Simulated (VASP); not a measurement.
# ScPd (Pm-3m) in VASP: further runs

Runs on ScPd. Level: BLYP+D3(BJ). Tasks: single point, relaxation of cell and atoms.

Program: VASP 6.6.1. These are calculated values, not measurements. Logs are shortened: lines on timing, memory, paths and dates and some standing lists are left out, and cuts for length are marked.

### Step 1. The cell of the first run

It takes space group Pm-3m (No. 221, cubic). Conventional cell: a = 3.243 Å, b = 3.243 Å, c = 3.243 Å, α = 90.00°, β = 90.00°, γ = 90.00°. Within 3.7 Å of Sc (site symmetry m-3m) lie 8 Pd at 2.81 Å and 6 Sc at 3.24 Å. Pd (site symmetry m-3m) has 8 Sc at 2.81 Å and 6 Pd at 3.24 Å within 3.7 Å.

### Step 2. Single point, BLYP+D3(BJ)

INCAR

```
SYSTEM = ScPd
AGGAC = 1.0
AGGAX = 1.0
ALDAC = 0.0
ALDAX = 1.0
ALGO = Normal
EDIFF = 1E-7
ENCUT = 520
GGA = B5
ISIF = 2
ISMEAR = -1
IVDW = 12
LASPH = .True.
LCHARG = .True.
LELF = .True.
LREAL = .False.
LVHAR = .True.
LWAVE = .False.
NBANDS = 18
NELM = 80
PREC = Accurate
SIGMA = 0.05
VDW_A1 = 0.4298
VDW_A2 = 4.2359
VDW_S6 = 1.0
VDW_S8 = 2.6996
```

KPOINTS

```
k-points
0
Gamma
  8 8 8
  0 0 0
```

POSCAR

```
ScPd
1.0
    3.2426137697      0.0000000000      0.0000000000
    0.0000000000      3.2426137697      0.0000000000
    0.0000000000      0.0000000000      3.2426137697
Sc Pd
1 1
Direct
    0.5000000000      0.5000000000      0.5000000000
    0.0000000000      0.0000000000      0.0000000000
```

Potentials or basis: VASP PAW PBE potentials, release 64 (Sc_sv, Pd).

Run with:

```sh
$ cat potpaw_PBE.64/Sc_sv/POTCAR potpaw_PBE.64/Pd/POTCAR > POTCAR
$ mpirun -np 1 vasp_std > vasp.out
```

OUTCAR:

```text
SYSTEM = ScPd
   EDIFF = 1E-7
   ENCUT = 520
   GGA = B5
   ISIF = 2
   ISMEAR = -1
   IVDW = 12
   LASPH = .True.
   LREAL = .False.
   NELM = 80
   PREC = Accurate
 IVDW          = 12

 ion  position               nearest neighbor table
   1  0.500  0.500  0.500-   2 2.81   2 2.81   2 2.81   2 2.81   2 2.81   2 2.81   2 2.81   2 2.81

   2  0.000  0.000  0.000-   1 2.81   1 2.81   1 2.81   1 2.81   1 2.81   1 2.81   1 2.81   1 2.81

  LATTYP: Found a simple cubic cell.
 ALAT       =     3.2426137697

  Lattice vectors:

 A1 = (   3.2426137697,   0.0000000000,   0.0000000000)
 A2 = (   0.0000000000,   3.2426137697,   0.0000000000)
 A3 = (   0.0000000000,   0.0000000000,   3.2426137697)

Analysis of symmetry for initial positions (statically):
=====================================================================
 Subroutine PRICEL returns:
 Original cell was already a primitive cell.

 Routine SETGRP: Setting up the symmetry group for a
 simple cubic supercell.

 Subroutine GETGRP returns: Found 48 space group operations
 (whereof 48 operations were pure point group operations)
 out of a pool of 48 trial point group operations.

The static configuration has the point symmetry O_h .

Analysis of symmetry for dynamics (positions and initial velocities):
=====================================================================
 Subroutine PRICEL returns:
 Original cell was already a primitive cell.

 Routine SETGRP: Setting up the symmetry group for a
 simple cubic supercell.

 Subroutine GETGRP returns: Found 48 space group operations
 (whereof 48 operations were pure point group operations)
 out of a pool of 48 trial point group operations.

The dynamic configuration has the point symmetry O_h .

 Subroutine INISYM returns: Found 48 space group operations
 (whereof 48 operations are pure point group operations),
 and found     1 'primitive' translations

----------------------------------------------------------------------------------------

                                     Primitive cell

  volume of cell :      34.0946

  direct lattice vectors                    reciprocal lattice vectors
[... 78 lines left out ...]
   PREC   = accura    normal or accurate (medium, high low for compatibility)
   ISTART =      0    job   : 0-new  1-cont  2-samecut
   ICHARG =      2    charge: 1-file 2-atom 10-const
   ISPIN  =      1    spin polarized calculation?
   LNONCOLLINEAR =      F non collinear calculations
   LSORBIT =      F    spin-orbit coupling
   LASPH  =      T    aspherical Exc in radial PAW
   ENCUT  =  520.0 eV  38.22 Ry    6.18 a.u.   6.03  6.03  6.03*2*pi/ulx,y,z
   NELM   =     80;   NELMIN=  2; NELMDL= -5     # of ELM steps
   EDIFF  = 0.1E-06   stopping-criterion for ELM
   LREAL  =      F    real-space projection
   EDIFFG = 0.1E-05   stopping-criterion for IOM
   NSW    =      0    number of steps for IOM
   IBRION =     -1    ionic relax: 0-MD 1-quasi-New 2-CG
   NFREE  =      0    steps in history (QN), initial steepest desc. (CG)
   ISIF   =      2    stress and relaxation
   ISYM   =      2    0-nonsym 1-usesym 2-fastsym
   POTIM  = 0.5000    time-step for ionic-motion
   TEBEG  =    0.0;   TEEND  =   0.0 temperature during run
   PSTRESS=    0.0 pullay stress
   NELECT =      21.0000    total number of electrons
   NUPDOWN=      -1.0000    fix difference up-down
   EMIN   =  10.00;   EMAX   =-10.00  energy-range for DOS
   EFERMI =   0.00;   METHOD = LEGACY
   ISMEAR =    -1;   SIGMA  =   0.05  broadening in eV -4-tet -1-fermi 0-gaus
   EFERMI_NEDOS =   21; number of points for ismear=-14 and -15
   IALGO  =     38    algorithm
   IMIX   =      4    mixing-type and parameters
     AMIX     =   0.40;   BMIX     =  1.00
     AMIX_MAG =   1.60;   BMIX_MAG =  1.00
  volume/ion in A,a.u.               =      17.05       115.04
  Fermi-wavevector in a.u.,A,eV,Ry     =   1.392898  2.632196 26.397552  1.940165
  Thomas-Fermi vector in A             =   2.516596
   LORBIT       =      0    0 simple, 1 ext, 2 COOP (PROOUT), +10 PAW based schemes
   GGA     = B5    functional components
   LHFCALC =     F    Hartree Fock is set to
   AEXX    =    0.0000 exact exchange contribution
   IVDW    =    12    specifies the selected vdW correction
   LEPSILON=     F    determine dielectric tensor
   LRPA    =     F    only Hartree local field effects (RPA)
 non-spin polarized calculation
  energy-cutoff  :      520.00
  volume of cell :       34.09
 maximum number of plane-waves:       933
   NGX = 13   NGY = 13   NGZ = 13

 number of electron      20.9999997 magnetization

 Free energy of the ion-electron system (eV)
  ---------------------------------------------------
  ext. energy  EPLUGINS =         0.00000000
  ---------------------------------------------------
  free energy    TOTEN  =       -11.46534737 eV

  energy without entropy =      -11.44228804  energy(sigma->0) =      -11.45381770

 E-fermi :   8.5433     XC(G=0): -11.3137

 val. band max:        8.5267424536   @ k =   0.3750   0.1250   0.0000
 cond. band min:       8.5549317332   @ k =   0.3750   0.0000   0.0000
 fundamental gap:      0.0281892795
 Fermi energy:         8.5433138918

 k-point     1 :       0.0000    0.0000    0.0000
  band No.  band energies     occupation
      1     -41.3452      2.00000
      2     -20.0086      2.00000
      3     -20.0086      2.00000
      4     -20.0086      2.00000
      5       1.5797      2.00000
      6       3.4359      2.00000
[... 481 lines left out ...]
      5       3.6216      2.00000
      6       3.8488      2.00000
[... 10 lines left out ...]
     17      16.4821      0.00000
     18      17.5854      0.00000

 [... further k-points ...]

------------------------ aborting loop because EDIFF is reached ----------------------------------------

 Edisp (eV)   -2.66135

 E8    (eV) :    -2.0105

  FORCE on cell =-STRESS in cart. coord.  units (eV):
  Direction    XX          YY          ZZ          XY          YZ          ZX
  --------------------------------------------------------------------------------------
  -------------------------------------------------------------------------------------
  Total       0.10277     0.10277     0.10277     0.00000    -0.00000     0.00000
  in kB       4.82933     4.82933     4.82933     0.00000    -0.00000     0.00000
  external pressure =        4.83 kB  Pullay stress =        0.00 kB

 VOLUME and BASIS-vectors are now :
 -----------------------------------------------------------------------------
  energy-cutoff  :      520.00
  volume of cell :       34.09
      direct lattice vectors                 reciprocal lattice vectors
     3.242613770  0.000000000  0.000000000     0.308393189  0.000000000  0.000000000
     0.000000000  3.242613770  0.000000000     0.000000000  0.308393189  0.000000000
     0.000000000  0.000000000  3.242613770     0.000000000  0.000000000  0.308393189

 POSITION                                       TOTAL-FORCE (eV/Angst)
 -----------------------------------------------------------------------------------
      1.62131      1.62131      1.62131         0.000000      0.000000      0.000000
      0.00000      0.00000      0.00000         0.000000      0.000000      0.000000
 -----------------------------------------------------------------------------------
    total drift:                                0.000000      0.000000     -0.000000

  FREE ENERGIE OF THE ION-ELECTRON SYSTEM (eV)
  ---------------------------------------------------
  free  energy   TOTEN  =       -14.1266935545 eV

  energy  without entropy=      -14.1036342263  energy(sigma->0) =      -14.11516389
```

OSZICAR:

```text
N       E                     dE             d eps       ncg     rms          rms(c)
DAV:   1     0.210243886129E+03    0.21024E+03   -0.10244E+04  1260   0.122E+03
DAV:   2    -0.400663066225E+01   -0.21425E+03   -0.20754E+03  1276   0.377E+02
DAV:   3    -0.124743326636E+02   -0.84677E+01   -0.82279E+01  1476   0.851E+01
DAV:   4    -0.126892095890E+02   -0.21488E+00   -0.21438E+00  1754   0.132E+01
DAV:   5    -0.126950491848E+02   -0.58396E-02   -0.58392E-02  1624   0.192E+00    0.843E+00
DAV:   6    -0.116347699866E+02    0.10603E+01   -0.19403E+00  1670   0.186E+01    0.364E+00
DAV:   7    -0.115154045447E+02    0.11937E+00   -0.74163E-01  1354   0.689E+00    0.136E+00
DAV:   8    -0.114696905740E+02    0.45714E-01   -0.16991E-01  1890   0.442E+00    0.564E-01
DAV:   9    -0.114670060951E+02    0.26845E-02   -0.34417E-02  1598   0.275E+00    0.344E-01
DAV:  10    -0.114654223258E+02    0.15838E-02   -0.99193E-03  1660   0.129E+00    0.779E-02
DAV:  11    -0.114653633966E+02    0.58929E-04   -0.89417E-04  1968   0.370E-01    0.343E-02
DAV:  12    -0.114653473655E+02    0.16031E-04   -0.69090E-05  1930   0.899E-02    0.604E-03
DAV:  13    -0.114653474252E+02   -0.59759E-07   -0.32891E-06  1920   0.185E-02    0.190E-03
DAV:  14    -0.114653473678E+02    0.57438E-07   -0.16352E-07  1142   0.358E-03
   1 F= -.14126694E+02 E0= -.14115164E+02  d E =-.230593E-01
```

stdout:

```text
POSCAR found type information on POSCAR ScPd
 POSCAR found :  2 types and       2 ions
 scaLAPACK will be used
 -----------------------------------------------------------------------------
|                                                                             |
|                                                                             |
|     You enforced a specific xc type in the INCAR file but a different       |
|     I HOPE YOU KNOW WHAT YOU ARE DOING!                                     |
|                                                                             |
 -----------------------------------------------------------------------------

 LDA part: xc-table for (Slater(with rela. corr.)+VWN5), standard interpolation
 POSCAR, INCAR and KPOINTS ok, starting setup
 FFT: planning ... GRIDC
 FFT: planning ... GRID_SOFT
 FFT: planning ... GRID
 WAVECAR not read
 entering main loop
```

Run time: 34 s. Hardware: 1 thread of Intel Xeon Platinum 8259CL at 2.50GHz (Skylake/Cascade Lake), shared host; peak memory 0.16 GiB.

What came out:

| Quantity | Value |
| --- | --- |
| Free energy | -14.1267 eV |
| Pressure | 0.5 GPa |
| Dispersion energy per atom | -1.331 eV |

Caveat: the PAW data sets were made with another functional, which shifts forces and pressure a little; pairwise dispersion overbinds metals, which lowers pressure and volume.

### Step 3. Relaxation of cell and atoms, BLYP+D3(BJ)

This run uses another cell than the first one, of 17.69 Å³/atom, 1.038 times its volume.

INCAR

```
SYSTEM = ScPd
PREC     = Accurate       ! precision mode
ENCUT    = 600            ! plane-wave cutoff, eV
EDIFF    = 1E-7           ! SCF threshold, eV
ISMEAR   = -1             ! smearing method
SIGMA    = 0.05           ! smearing width, eV
LREAL    = .FALSE.        ! projectors in reciprocal space
LASPH    = .TRUE.         ! aspherical terms in the spheres
NELM     = 100            ! most SCF steps
ALGO     = Normal         ! electronic algorithm
ISIF     = 3              ! what is computed and relaxed
LWAVE    = .FALSE.        ! write WAVECAR
LCHARG   = .FALSE.        ! write CHGCAR
GGA      = B5             ! functional
ALDAX    = 1.0          
AGGAX    = 1.0          
AGGAC    = 1.0          
ALDAC    = 0.0          
IVDW     = 12             ! dispersion correction
VDW_S6   = 1.0          
VDW_S8   = 2.6996       
VDW_A1   = 0.4298       
VDW_A2   = 4.2359       
IBRION   = 2              ! ionic algorithm
NSW      = 80             ! ionic steps
EDIFFG   = -0.01          ! ionic threshold
```

KPOINTS

```
regular mesh
0
G
  8 8 8
  0 0 0
```

POSCAR

```
ScPd
1.0
    3.2830000000      0.0000000000      0.0000000000
    0.0000000000      3.2830000000      0.0000000000
    0.0000000000      0.0000000000      3.2830000000
Sc Pd
1 1
Direct
    0.5000000000      0.5000000000      0.5000000000
    0.0000000000      0.0000000000      0.0000000000
```

Potentials or basis: VASP PAW PBE potentials, release 64 (Sc_sv, Pd).

Run with:

```sh
$ cat potpaw_PBE.64/Sc_sv/POTCAR potpaw_PBE.64/Pd/POTCAR > POTCAR
$ mpirun -np 1 vasp_std > vasp.out
```

Wall time 2.2 min (1 thread of Intel Xeon Platinum 8259CL at 2.50GHz (Skylake/Cascade Lake), shared host); peak memory 0.19 GiB.

The run converged. Its results:

| Item | Value |
| --- | --- |
| Free energy | -14.1269 eV |
| Relaxed volume | 17.12 Å³/atom |
| Relaxed cell | a = 3.247 Å, b = 3.247 Å, c = 3.247 Å, α = 90.00°, β = 90.00°, γ = 90.00° |
| Space group after relaxing (to 0.05 Å) | Pm-3m (No. 221) |
| Energy gained by relaxing | 7.1 meV/atom |
| Ionic steps | 3 |
| Pressure after relaxing | 0.0 GPa |
| Dispersion energy per atom | -1.325 eV |

Step by step:
| step | energy change (eV) | largest force (eV/Å) | pressure (GPa) | volume (Å³) |
| --- | --- | --- | --- | --- |
| 1 | 0.0000 | 0.0000 | -3.87 | 35.38 |
| 2 | -0.0022 | 0.0000 | 3.95 | 33.24 |
| 3 | -0.0143 | 0.0000 | -0.03 | 34.24 |

Final structure:
```
CELL_PARAMETERS angstrom
3.24728 0.00000 0.00000
0.00000 3.24728 0.00000
0.00000 0.00000 3.24728
ATOMIC_POSITIONS crystal
Sc 0.50000 0.50000 0.50000
Pd 0.00000 0.00000 0.00000
```

Levels at points of the mesh, in eV from the Fermi level:
| k point | band 6 | band 7 | band 8 | band 9 | band 10 | band 11 | band 12 | band 13 | band 14 |
| --- | --- | --- | --- | --- | --- | --- | --- | --- | --- |
| (0.00, 0.00, 0.00) | -5.08 | -5.08 | -3.20 | -3.20 | -3.20 | 0.99 | 0.99 | 3.03 | 3.03 |
| (0.50, 0.00, 0.00) | -4.35 | -3.48 | -3.48 | -3.07 | -2.90 | -0.87 | -0.17 | 1.06 | 1.06 |
| (0.50, 0.50, 0.00) | -5.00 | -4.01 | -4.01 | -2.27 | -0.80 | 0.70 | 0.70 | 1.49 | 2.90 |
| (0.50, 0.50, 0.50) | -4.31 | -4.31 | -2.23 | -2.23 | -1.37 | -1.37 | -1.37 | 3.44 | 3.44 |

Caveat: the PAW data sets were made with another functional, which shifts forces and pressure a little; pairwise dispersion overbinds metals, which lowers pressure and volume.
